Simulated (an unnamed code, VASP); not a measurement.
# Cross-check of In8As7 between VASP and the unnamed code, part 2 of 2

Aim: how closely do two programs agree when they are given the same cell, functional and k mesh?  The structure shown is the end of the VASP relaxation below.

VASP 6.6.1 and the unnamed code.

So far: Starting point; VASP: relaxation, PBE.

## Step 3: unnamed code: single point, PBE

Level of this step: the unnamed code beside VASP: Kohn-Sham DFT, plane waves, PBE (unnamed code).

The unnamed code runs on its default PAW (the set named soft_2) files.

The same cell, functional, mesh and smearing now go to the unnamed code, which takes its cutoff from its data sets.

input.yaml

```yaml
crystal:
  lattice:
    - [0.0, 6.21780145, 6.21780145]
    - [6.21780145, 0.0, 6.21780145]
    - [6.21780145, 6.21780145, 0.0]
  atoms:
    - { symbol: In, position: [0.99762799, 0.9993331, 0.00245023] }
    - { symbol: In, position: [0.0008847, 0.99985177, 0.50059395] }
    - { symbol: In, position: [0.00662404, 0.49668793, 0.99758051] }
    - { symbol: In, position: [0.99951305, 0.50134647, 0.49908994] }
    - { symbol: In, position: [0.49708675, 0.00725997, 0.99733551] }
    - { symbol: In, position: [0.49929915, 0.99875575, 0.50124191] }
    - { symbol: In, position: [0.49680905, 0.49649238, 0.99910766] }
    - { symbol: In, position: [0.49685712, 0.49514745, 0.51082208] }
    - { symbol: As, position: [0.37419947, 0.37363721, 0.37655523] }
    - { symbol: As, position: [0.37521304, 0.87418794, 0.37543109] }
    - { symbol: As, position: [0.37273622, 0.87475764, 0.87601951] }
    - { symbol: As, position: [0.87560473, 0.37451667, 0.37515645] }
    - { symbol: As, position: [0.87471587, 0.37435874, 0.87431462] }
    - { symbol: As, position: [0.87419659, 0.8755241, 0.37667658] }
    - { symbol: As, position: [0.8751571, 0.87456497, 0.8751209] }
hamiltonian:
  xc: pbe
  pseudopotentials: { kind: paw }
kpoints:
  mp_grid: { grid: [3, 3, 3] }
scf:
  occupations: { method: methfessel_paxton, width: 0.15 }
  n_extra_bands: 7
output:
  forces: true
  eigenvalues: true
```

Launch:

```
$ dft run input.yaml --threads 4 --pin off --max-ram 9216MiB --backend cpu --events-out ev --progress --plain --runs-dir out
```

Numbers of over 12 decimals in the logs are rounded to 6 here.

The program printed:

```text
scf.n_extra_bands = 7 over 105 filled bands (N_el = 209.0): the run solves 112 bands
Engine: dft, aarch64-unknown-linux-gnu
Pseudopotentials: kind: paw
Pseudopotential: In, paw, valence charge 13, recommended cutoff 420 eV (normal), In.paw
Pseudopotential: As, paw, valence charge 15, recommended cutoff 420 eV (normal), As.paw
Functional definition: PBE
  parameter kappa = 0.804
  parameter beta = 0.066725
  exchange = pbe_x(kappa = kappa, mu = beta*pi^2/3)
  correlation = pbe_c(beta = beta)
Crystal: 15 atoms, lattice volume = 480.774 Å³
Basis set: ecut = 420 eV, 9377 PW (Γ), exchange–correlation on 120×120×120 points (8 copies of the dense FFT grid, shifted against one another)
Bands: 112, of which v1, the nominal top of the filled ones, is band 105 counted from 1 (104 counted from 0)
Symmetry: 1 space group operations
Space group: P1 (ITA 1), of the structure as read, at distance tolerance 7.8e-5 Å
k-points: 14 of 27 (time reversal used)
Non-local potential: In, projectors of the file, l = 0: 2, l = 1: 2, l = 2: 2, l = 3: 2
Non-local potential: As, projectors of the file, l = 0: 2, l = 1: 2, l = 2: 3, l = 3: 1
PAW form: soft (Blöchl's): semilocal exchange-correlation on the pseudo side does not see the compensation charge
PAW one-centre angular grid: In, 590 points (default); XC on 64 Gauss nodes
PAW one-centre angular grid: As, 590 points (default); XC on 64 Gauss nodes
Initial density: superposition of atomic densities (neutral atoms: chi_scale 0, normalization atom), corrected by the library's trained network
Initial wavefunctions: pseudopotential atomic-orbital guess
Functional: x = pbe(κ = 0.804, μ = 0.219515), c = pbe(β = 0.066725)
SCF iter   1: F=—  HF=-78777.382170 eV  |F-HF|=—  |Δ(HF+E_count)|=         —  Δρ=2.20e-3  dr2=8.06e-2  ethr=1.77e-3  ⟨swp⟩=5.2  Hψ=5604  notcnv=0
preconditioner: auto → LDOS  [metal: Δε(μ)=0.007 eV  Ē_g=11.983 eV  σ=0.150 eV  W_gap=0.04  n_scr=112 (ndim 8)  ℏωp=20.0 eV  f_vac=0.115  D(μ)=7.58/eV (n_scr^D=50)  β→1.0]
SCF iter   2: F=—  HF=-78777.356965 eV  |F-HF|=—  |Δ(HF+E_count)|=   2.52e-2  S|Δr|=    0.00e0  Δρ=1.44e-3  dr2=1.81e-2  ethr=3.85e-5  ⟨swp⟩=2.0  Hψ=2952  notcnv=0
SCF iter   3: F=—  HF=-78777.353080 eV  |F-HF|=—  |Δ(HF+E_count)|=   3.88e-3  S|Δr|=    0.00e0  Δρ=6.77e-4  dr2=5.15e-3  ethr=8.65e-6  ⟨swp⟩=2.0  Hψ=2512  notcnv=0
SCF iter   4: F=—  HF=-78777.352001 eV  |F-HF|=—  |Δ(HF+E_count)|=   1.08e-3  S|Δr|=    0.00e0  Δρ=2.23e-4  dr2=1.58e-3  ethr=2.47e-6  ⟨swp⟩=2.0  Hψ=2510  notcnv=0
SCF iter   5: F=—  HF=-78777.351779 eV  |F-HF|=—  |Δ(HF+E_count)|=   2.22e-4  S|Δr|=    0.00e0  Δρ=1.87e-4  dr2=5.80e-4  ethr=7.55e-7  ⟨swp⟩=2.0  Hψ=2880  notcnv=0
SCF iter   6: F=—  HF=-78777.351588 eV  |F-HF|=—  |Δ(HF+E_count)|=   1.91e-4  S|Δr|=    0.00e0  Δρ=5.66e-5  dr2=3.30e-5  ethr=2.77e-7  ⟨swp⟩=2.0  Hψ=3002  notcnv=0
SCF iter   7: F=—  HF=-78777.351763 eV  |F-HF|=—  |Δ(HF+E_count)|=   1.75e-4  S|Δr|=    0.00e0  Δρ=1.93e-5  dr2=4.18e-6  ethr=1.58e-8  ⟨swp⟩=2.0  Hψ=2606  notcnv=0
SCF iter   8: F=—  HF=-78777.351763 eV  |F-HF|=—  |Δ(HF+E_count)|=   6.25e-7  S|Δr|=    0.00e0  Δρ=7.04e-6  dr2=3.24e-7  ethr=2.00e-9  ⟨swp⟩=2.0  Hψ=3017  notcnv=0
SCF iter   9: F=-78777.351763 eV  HF=-78777.351763 eV  |F-HF|=1.99e-8  |Δ(HF+E_count)|=   1.56e-7  S|Δr|=    0.00e0  Δρ=2.14e-6  dr2=2.97e-8  ethr=4.78e-11  ⟨swp⟩=9.2  Hψ=6659  notcnv=0
SCF 1 converged in 9 iterations: F = -78777.351763 eV  dr2 = 2.97e-8
  greatest PAW one-centre occupation: 0.999 electrons in one spin orbital (limit 2), on the As atom at site 9 (counted from 0), in its partial waves of l = 2
SCF converged after 9 iterations
Stability not checked: this state was not tested for a lower state beside it, because cold or Methfessel-Paxton smearing, or corrected tetrahedra, fill the levels in a way that the test cannot read (fill_not_monotonic; see scf.lower_state_search)
Free energy (F): -78777.351763 eV
Harris-Foulkes:  -78777.351763 eV  (|F-HF|=1.99e-8)
Internal energy: -78777.329219 eV  (E = F + TS)
E sigma→0 (E₀):  -78777.346127 eV
Entropy (-TS):   -0.022544 eV (-1.503 meV/atom)
Fermi energy:    6.472418 eV
--- Per-component energies (eV) ---
  E_band       = -2549.703015
  E_kinetic    = 2649.748254
  E_local      = -26230.802782  (includes V_loc(G=0)·N_el)
  E_nonlocal   = -1759.112320
  E_hartree    = 12463.092393
  E_xc         = -2269.632736
  E_vxc        = -1338.681515  (∫ρ·V_xc dr)
  E_paw        = -46082.016107  (= ΣΔE_a)
  E_vpaw       = -797.032953  (= ΣTr[D̂ρ^β])
  E_aug_tail   = 0.000263  (compensation charges beyond the density's cutoff)
  E_ewald      = -17548.606185
  E_smearing   = -0.022544  (= −TS)
  E_closure    = 0.000000  (closes the sum)
  Σ components = -78777.351763   (vs F -78777.351763, Δ=0.00e0)
--- Forces (eV/Å), atoms counted from 1 ---
  atom   1  In    -0.01948004    -0.00684864     0.03542770
  atom   2  In     0.00390340    -0.00257555     0.01302297
  atom   3  In     0.03942176    -0.03434941    -0.03027006
  atom   4  In    -0.01846376     0.02576245    -0.02543576
  atom   5  In    -0.03381241     0.02749488    -0.03668805
  atom   6  In     0.01321986    -0.01224145    -0.00487059
  atom   7  In     0.04169087     0.02800484     0.05846152
  atom   8  In    -0.02110719    -0.03284362     0.03891458
  atom   9  As     0.00075340     0.00188458    -0.01141819
  atom  10  As    -0.00232667     0.01270611    -0.00827024
  atom  11  As    -0.00535757    -0.00361034    -0.00401995
  atom  12  As     0.01143910     0.00806465    -0.01194174
  atom  13  As    -0.02131563    -0.00200185    -0.01076207
  atom  14  As     0.00344787    -0.01028431    -0.00752255
  atom  15  As     0.00798425     0.00084054     0.00538560
  max |Σ_I F_I| component: 1.32e-5 eV/Å
--- Band table (eV; the first three rows and the last of 14) ---
  k-point 0: bands = [... 101 lower, 5.9146, 5.9169, 5.9203, 6.1947, 6.9651, 6.9658, 6.9689, 7.7332, ... 3 higher]
  k-point 1: bands = [... 101 lower, 5.2647, 5.7463, 5.7469, 6.4871, 7.4483, 7.7273, 7.7347, 7.7786, ... 3 higher]
  k-point 2: bands = [... 101 lower, 5.2642, 5.7417, 5.7456, 6.4938, 7.4471, 7.7236, 7.7346, 7.7834, ... 3 higher]
  k-point 13: bands = [... 101 lower, 5.0473, 5.5476, 5.7093, 6.4295, 7.1437, 7.7378, 8.2768, 8.5360, ... 3 higher]
```

It took 33 s on 4 threads of Arm Neoverse V1, shared host; peak memory 1.6 GiB.

The column dr2 measures how far the density is from self-consistency, as an energy; F and HF (Harris–Foulkes) agree once it is small.

## Step 4: Side by side

Known differences besides the PAW data sets themselves: the data sets hold 209 valence electrons in the unnamed code (default PAW (the set named soft_2) files) and 59 in VASP; the cutoff is 420 eV in the unnamed code and 280 eV in VASP (PREC = Normal, projectors in real space); VASP leaves aspherical gradient terms in its spheres out (LASPH is not set), the unnamed code keeps them. Total energies have different zeros and are not compared.

At this near-relaxed geometry the largest component of a force difference is 41 meV/Å.

## Step 5: Further runs

The difference is large enough to ask for its cause, so further runs change the set-up of one program at a time, as the table lists.

```
                                        run  r.m.s. force difference (meV/Å)
                                   as above                               22
   unnamed's larger PAW set (cutoff 620 eV)                               21
norm-conserving potentials (cutoff 1143 eV)                               21
```

Wall times of the further runs, in the table's order: the unnamed code 93 s and the unnamed code 2.5 min, on 4 threads of Arm Neoverse V1, shared host.

## Step 6: Results

| Item | Value |
| --- | --- |
| r.m.s. force difference (single point, PBE) | 22 meV/Å |

The r.m.s. force difference is 22 meV/Å (single point, PBE), beyond the 12 meV/Å picked in this series as the mark of a large difference. For single point, PBE: no further run halves the r.m.s. force difference; only the unnamed code's side was varied, and the unnamed code's runs with other potentials lie closer to each other than to VASP, which for this quantity points to VASP's side; this was not tested here. Differences of this kind measure data sets and numerical settings, not the functional's error against experiment.

[Lines on the potential files, build, host, timing and source positions are cut from VASP's logs without a mark.]

[Logs are printed without paths, hosts, clocks, repeated set-up lines and the standing remarks that a program may print on its own settings, such as how far it seeks lower states.]

[Hosts, paths, dates, database ids (printed as entryN), source tags and the programs' standing remarks are cut or masked in the printed files.]
